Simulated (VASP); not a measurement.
# Sb4H in VASP: relaxation of the atoms with PBE+D3(BJ)

Aim: the relaxation of the atoms of Sb4H with PBE+D3(BJ).

Program: VASP 6.6.1. These are calculated values, not measurements. Logs are shortened: lines on timing, memory, paths and dates and some standing lists are left out, and cuts for length are marked.

## Step 1: The cell of the first run

The cell holds a slab with vacuum, 5 atoms: a = 4.323 Å, b = 4.323 Å, c = 24.214 Å, α = 90.00°, β = 90.00°, γ = 120.00°.

## Step 2: Relaxation of the atoms, PBE+D3(BJ)

Input file INCAR:

```
PREC = Accurate
ENCUT = 520
EDIFF = 1E-6
ISMEAR = 0
SIGMA = 0.1
LREAL = F
LASPH = T
NELM = 60
ALGO = Normal
ISIF = 2
LWAVE = F
LCHARG = F
LDIPOL = T
IDIPOL = 3
DIPOL = 0.5 0.5 0.497
GGA = PE
IVDW = 12
IBRION = 2
NSW = 90
EDIFFG = -0.03
```

Input file KPOINTS:

```
regular mesh
0
Gamma
  9 9 1
```

Input file POSCAR:

```
Sb4H
1.0
    4.3232166608      0.0000000000      0.0000000000
   -2.1616083304      3.7440154544      0.0000000000
    0.0000000000      0.0000000000     24.2137026503
Sb H
4 1
Selective dynamics
Direct
    0.3333333333      0.6666666667      0.3510409012  F F F
    0.6666666667      0.3333333333      0.4143946204  F F F
    0.0000000000      0.0000000000      0.5079464745  T T T
    0.3333333333      0.6666666667      0.5711554496  T T T
    0.3333333333      0.6666666667      0.6413636298  T T T
```

Potentials or basis: VASP PAW PBE potentials, release 64 (Sb, H).

Run with:

```
$ cat potpaw_PBE.64/Sb/POTCAR potpaw_PBE.64/H/POTCAR > POTCAR
$ mpirun -np 1 vasp_std > vasp.out
```

OUTCAR:

```text
PREC = Accurate
   ENCUT = 520
   EDIFF = 1E-6
   ISMEAR = 0
   LREAL = F
   LASPH = T
   NELM = 60
   ISIF = 2
   GGA = PE
   IVDW = 12
   IBRION = 2
   NSW = 90
   EDIFFG = -0.03
 IVDW          = 12

 ion  position               nearest neighbor table
   1  0.333  0.667  0.351-   2 2.93   2 2.93   2 2.93
   2  0.667  0.333  0.414-   1 2.93   1 2.93   1 2.93   3 3.37   3 3.37   3 3.37
   3  0.000  0.000  0.508-   4 2.93   4 2.93   4 2.93   2 3.37   2 3.37   2 3.37
   4  0.333  0.667  0.571-   5 1.70   3 2.93   3 2.93   3 2.93
   5  0.333  0.667  0.641-   4 1.70

  LATTYP: Found a hexagonal cell.
 ALAT       =     4.3232166608
 C/A-ratio  =     5.6008533807

  Lattice vectors:

 A1 = (   4.3232166608,   0.0000000000,   0.0000000000)
 A2 = (  -2.1616083304,   3.7440154544,   0.0000000000)
 A3 = (   0.0000000000,   0.0000000000,  24.2137026503)

Analysis of symmetry for initial positions (statically):
=====================================================================
 Subroutine PRICEL returns:
 Original cell was already a primitive cell.

 Routine SETGRP: Setting up the symmetry group for a
 hexagonal supercell.

 Subroutine GETGRP returns: Found  6 space group operations
 (whereof  6 operations were pure point group operations)
 out of a pool of 24 trial point group operations.

The static configuration has the point symmetry C_3v.

Analysis of symmetry for dynamics (positions and initial velocities):
=====================================================================
 Subroutine PRICEL returns:
 Original cell was already a primitive cell.

 Routine SETGRP: Setting up the symmetry group for a
 hexagonal supercell.

 Subroutine GETGRP returns: Found  6 space group operations
 (whereof  6 operations were pure point group operations)
 out of a pool of 24 trial point group operations.

The dynamic configuration has the point symmetry C_3v.

Analysis of constrained symmetry for selective dynamics:
=====================================================================
 Subroutine PRICEL returns:
 Original cell was already a primitive cell.

 Routine SETGRP: Setting up the symmetry group for a
 hexagonal supercell.

 Subroutine GETGRP returns: Found  6 space group operations
 (whereof  6 operations were pure point group operations)
 out of a pool of 24 trial point group operations.

The constrained configuration has the point symmetry C_3v.

 Subroutine INISYM returns: Found  6 space group operations
 (whereof  6 operations are pure point group operations),
 and found     1 'primitive' translations

----------------------------------------------------------------------------------------

                                     Primitive cell

  volume of cell :     391.9276

  direct lattice vectors                    reciprocal lattice vectors
     4.323216661  0.000000000  0.000000000     0.231309249  0.133546457  0.000000000
    -2.161608330  3.744015454  0.000000000     0.000000000  0.267092915  0.000000000
     0.000000000  0.000000000 24.213702650     0.000000000  0.000000000  0.041298930

  length of vectors
     4.323216661  4.323216661 24.213702650     0.267092915  0.267092915  0.041298930

  position of ions in fractional coordinates (direct lattice)
     0.333333333  0.666666667  0.351040901
     0.666666667  0.333333333  0.414394620
     0.000000000  0.000000000  0.507946475
     0.333333333  0.666666667  0.571155450
     0.333333333  0.666666667  0.641363630

  ion indices of the primitive-cell ions
   primitive index   ion index
                 1           1
                 2           2
                 3           3
                 4           4
                 5           5

----------------------------------------------------------------------------------------

 KPOINTS: regular mesh

Automatic generation of k-mesh.
 Grid dimensions read from file:
 generate k-points for:    9    9    1

 Generating k-lattice:

  Cartesian coordinates                     Fractional coordinates (reciprocal lattice)
     0.025701028  0.014838495  0.000000000     0.111111111  0.000000000  0.000000000
     0.000000000  0.029676991  0.000000000     0.000000000  0.111111111  0.000000000
     0.000000000  0.000000000  0.041298930     0.000000000  0.000000000  1.000000000

  Length of vectors
     0.029676991  0.029676991  0.041298930

  Shift w.r.t. Gamma in fractional coordinates (k-lattice)
     0.000000000  0.000000000  0.000000000

 Subroutine IBZKPT returns following result:
 ===========================================

 Found     12 irreducible k-points:

 Following reciprocal coordinates:
            Coordinates               Weight
  0.000000  0.000000  0.000000      1.000000
  0.111111 -0.000000  0.000000      6.000000
  0.222222 -0.000000  0.000000      6.000000
  0.333333 -0.000000  0.000000      6.000000
  0.444444 -0.000000  0.000000      6.000000
  0.111111  0.111111  0.000000      6.000000
  0.222222  0.111111  0.000000     12.000000
  0.333333  0.111111  0.000000     12.000000
  0.444444  0.111111  0.000000      6.000000
  0.222222  0.222222  0.000000      6.000000
  0.333333  0.222222  0.000000     12.000000
  0.333333  0.333333  0.000000      2.000000
   k-points           NKPTS =     12   k-points in BZ     NKDIM =     12   number of bands    NBANDS=     14
   number of dos      NEDOS =    301   number of ions     NIONS =      5
   total plane-waves  NPLWV = 184320
   dimension x,y,z NGX =    32 NGY =   32 NGZ =  180
   dimension x,y,z NGXF=    64 NGYF=   64 NGZF=  360
   ions per type =               4   1
   NGX,Y,Z   is equivalent  to a cutoff of  12.31, 12.31, 12.36 a.u.
   NGXF,Y,Z  is equivalent  to a cutoff of  24.61, 24.61, 24.72 a.u.
 SYSTEM =  unknown system
   PREC   = accura    normal or accurate (medium, high low for compatibility)
   ISTART =      0    job   : 0-new  1-cont  2-samecut
   ICHARG =      2    charge: 1-file 2-atom 10-const
   ISPIN  =      1    spin polarized calculation?
   LNONCOLLINEAR =      F non collinear calculations
   LSORBIT =      F    spin-orbit coupling
   LASPH  =      T    aspherical Exc in radial PAW
   ENCUT  =  520.0 eV  38.22 Ry    6.18 a.u.   8.04  8.04 45.02*2*pi/ulx,y,z
   NELM   =     60;   NELMIN=  2; NELMDL= -5     # of ELM steps
   EDIFF  = 0.1E-05   stopping-criterion for ELM
   LREAL  =      F    real-space projection
   EDIFFG = -.3E-01   stopping-criterion for IOM
   NSW    =     90    number of steps for IOM
   IBRION =      2    ionic relax: 0-MD 1-quasi-New 2-CG
   NFREE  =      1    steps in history (QN), initial steepest desc. (CG)
   ISIF   =      2    stress and relaxation
   ISYM   =      2    0-nonsym 1-usesym 2-fastsym
   POTIM  = 0.5000    time-step for ionic-motion
   TEBEG  =    0.0;   TEEND  =   0.0 temperature during run
   PSTRESS=    0.0 pullay stress
   NELECT =      21.0000    total number of electrons
   NUPDOWN=      -1.0000    fix difference up-down
   EMIN   =  10.00;   EMAX   =-10.00  energy-range for DOS
   EFERMI =   0.00;   METHOD = LEGACY
   ISMEAR =     0;   SIGMA  =   0.10  broadening in eV -4-tet -1-fermi 0-gaus
   EFERMI_NEDOS =   21; number of points for ismear=-14 and -15
   IALGO  =     38    algorithm
   IMIX   =      4    mixing-type and parameters
     AMIX     =   0.40;   BMIX     =  1.00
     AMIX_MAG =   1.60;   BMIX_MAG =  1.00
  volume/ion in A,a.u.               =      78.39       528.97
  Fermi-wavevector in a.u.,A,eV,Ry     =   0.617181  1.166303  5.182630  0.380913
  Thomas-Fermi vector in A             =   1.675175
   LORBIT       =      0    0 simple, 1 ext, 2 COOP (PROOUT), +10 PAW based schemes
   GGA     = PE    functional components
   LHFCALC =     F    Hartree Fock is set to
   AEXX    =    0.0000 exact exchange contribution
   IVDW    =    12    specifies the selected vdW correction
   LEPSILON=     F    determine dielectric tensor
   LRPA    =     F    only Hartree local field effects (RPA)
 conjugate gradient relaxation of ions
 non-spin polarized calculation
 Gauss-broadening in eV      SIGMA  =   0.10
  energy-cutoff  :      520.00
  volume of cell :      391.93
 maximum number of plane-waves:     10586
   NGX = 17   NGY = 17   NGZ = 91

 dipolmoment           0.000000      0.000000      0.034559 electrons x Angstroem

--------------------------------------- Ionic step        1  -------------------------------------------

 number of electron      21.0000000 magnetization

 Free energy of the ion-electron system (eV)
  ---------------------------------------------------
  ext. energy  EPLUGINS =         0.00000000
  ---------------------------------------------------
  free energy    TOTEN  =       -18.27122134 eV

  energy without entropy =      -18.24586852  energy(sigma->0) =      -18.25854493

------------------------ aborting loop because EDIFF is reached ----------------------------------------

 Edisp (eV)   -1.33718

 E8    (eV) :    -0.6414
[... 114 lines left out ...]
  FREE ENERGIE OF THE ION-ELECTRON SYSTEM (eV)
  ---------------------------------------------------
  free  energy   TOTEN  =       -19.6499605786 eV

  energy  without entropy=      -19.6249105943  energy(sigma->0) =      -19.63743559

 vacuum level on the upper side and lower side of the slab       (xc-potential included)        -0.292        -0.018

[... ionic steps 4 to 14 ...]

--------------------------------------- Ionic step       15  -------------------------------------------

 number of electron      21.0000001 magnetization

------------------------ aborting loop because EDIFF is reached ----------------------------------------
[... 81 lines left out ...]
--------------------------------------- Ionic step       17  -------------------------------------------

 number of electron      21.0000000 magnetization

 dipolmoment           0.000000      0.000000     -0.032039 electrons x Angstroem

 Free energy of the ion-electron system (eV)
  ---------------------------------------------------
  ext. energy  EPLUGINS =         0.00000000
  ---------------------------------------------------
  free energy    TOTEN  =       -18.30138603 eV

  energy without entropy =      -18.27820581  energy(sigma->0) =      -18.28979592

 E-fermi :  -0.3561     XC(G=0):  -3.6841

 val. band max:       -0.4106744501   @ k =   0.3333   0.2222   0.0000
 cond. band min:      -0.3291500466   @ k =   0.4444   0.1111   0.0000
 fundamental gap:      0.0815244035
 Fermi energy:        -0.3561234719

 k-point     1 :       0.0000    0.0000    0.0000
  band No.  band energies     occupation
      1     -13.0304      2.00000
      2     -12.0213      2.00000
      3      -9.1009      2.00000
      4      -6.9684      2.00000
      5      -3.9357      2.00000
      6      -2.3196      2.00000
      7      -2.3196      2.00000
      8      -1.8362      2.00000
      9      -1.8362      2.00000
     10      -1.4381      2.00000
     11      -0.7181      2.00000
     12       0.1262      0.00000
     13       0.1262      0.00000
     14       1.1089      0.00000
[... 175 lines left out ...]
      3     -10.0472      2.00000
      4      -9.6962      2.00000
      5      -5.6359      2.00000
      6      -5.2986      2.00000
      7      -5.1754      2.00000
      8      -3.1648      2.00000
      9      -3.0026      2.00000
     10      -2.9369      2.00000
     11      -0.2880      0.33562
     12       0.6871      0.00000
     13       0.7017      0.00000
     14       2.6433      0.00000

------------------------ aborting loop because EDIFF is reached ----------------------------------------

 vacuum level on the upper side and lower side of the slab       (xc-potential included)        -0.181         0.169

 Edisp (eV)   -1.36455

 E8    (eV) :    -0.6559

  FORCE on cell =-STRESS in cart. coord.  units (eV):
  Direction    XX          YY          ZZ          XY          YZ          ZX
  --------------------------------------------------------------------------------------
  -------------------------------------------------------------------------------------
  Total       0.60836     0.60836     0.18379     0.00000    -0.00000     0.00000
  in kB       2.48694     2.48694     0.75132     0.00000    -0.00000     0.00000
  external pressure =        1.91 kB  Pullay stress =        0.00 kB
[... 20 lines left out ...]
  FREE ENERGIE OF THE ION-ELECTRON SYSTEM (eV)
  ---------------------------------------------------
  free  energy   TOTEN  =       -19.6659381267 eV

  energy  without entropy=      -19.6427579016  energy(sigma->0) =      -19.65434801

 reached required accuracy - stopping structural energy minimisation

 vacuum level on the upper side and lower side of the slab         3.450         3.809
```

It took 7.6 min on 1 thread of Intel Xeon 6975P-C (Granite Rapids), shared host; peak memory 0.52 GiB.

What came out:

```
Free energy                : -19.6659 eV
Energy gained by relaxing  : 11.5 meV/atom
Ionic steps                : 17
Band gap on the k mesh     : zero (an odd number of electrons rules out a gap without spin polarisation)
Dispersion energy per atom : -0.273 eV
```

Step by step:
| step | energy change (eV) | largest force on free atoms (eV/Å) | pressure (GPa) |
| --- | --- | --- | --- |
| 1 | 0.0000 | 1.0713 | 0.25 |
| 2 | -0.0399 | 0.3468 | 0.12 |
| 3 | -0.0416 | 0.3111 | 0.14 |
| 4 | -0.0459 | 0.2277 | 0.09 |
| 5 | -0.0502 | 0.0733 | -0.02 |
| 6 | -0.0502 | 0.0687 | -0.02 |
| 7 | -0.0506 | 0.0580 | -0.02 |
| 8 | -0.0511 | 0.1380 | -0.01 |
| 9 | -0.0512 | 0.1365 | -0.01 |
| 10 | -0.0516 | 0.1329 | -0.01 |
| 11 | -0.0524 | 0.1259 | 0.00 |
| 12 | -0.0537 | 0.1109 | 0.02 |
| 13 | -0.0557 | 0.0809 | 0.07 |
| 14 | -0.0565 | 0.1091 | 0.16 |
| 15 | -0.0567 | 0.0816 | 0.13 |
| 16 | -0.0574 | 0.0383 | 0.16 |
| 17 | -0.0575 | 0.0249 | 0.19 |

Final structure:
```xyz
5
Lattice="4.3232 0.0000 0.0000 -2.1616 3.7440 0.0000 0.0000 0.0000 24.2137" Properties=species:S:1:pos:R:3 pbc="T T T"
Sb    0.0000    2.4960    8.5000
Sb    2.1616    1.2480   10.0340
Sb    0.0000    0.0000   12.1453
Sb    0.0000    2.4960   13.6758
H     0.0000    2.4960   15.4642
```

Caveat: spin-orbit coupling is left out, which moves the levels of the heavy elements.

The gap in the log of VASP goes by the Fermi energy; the results here count the filled bands.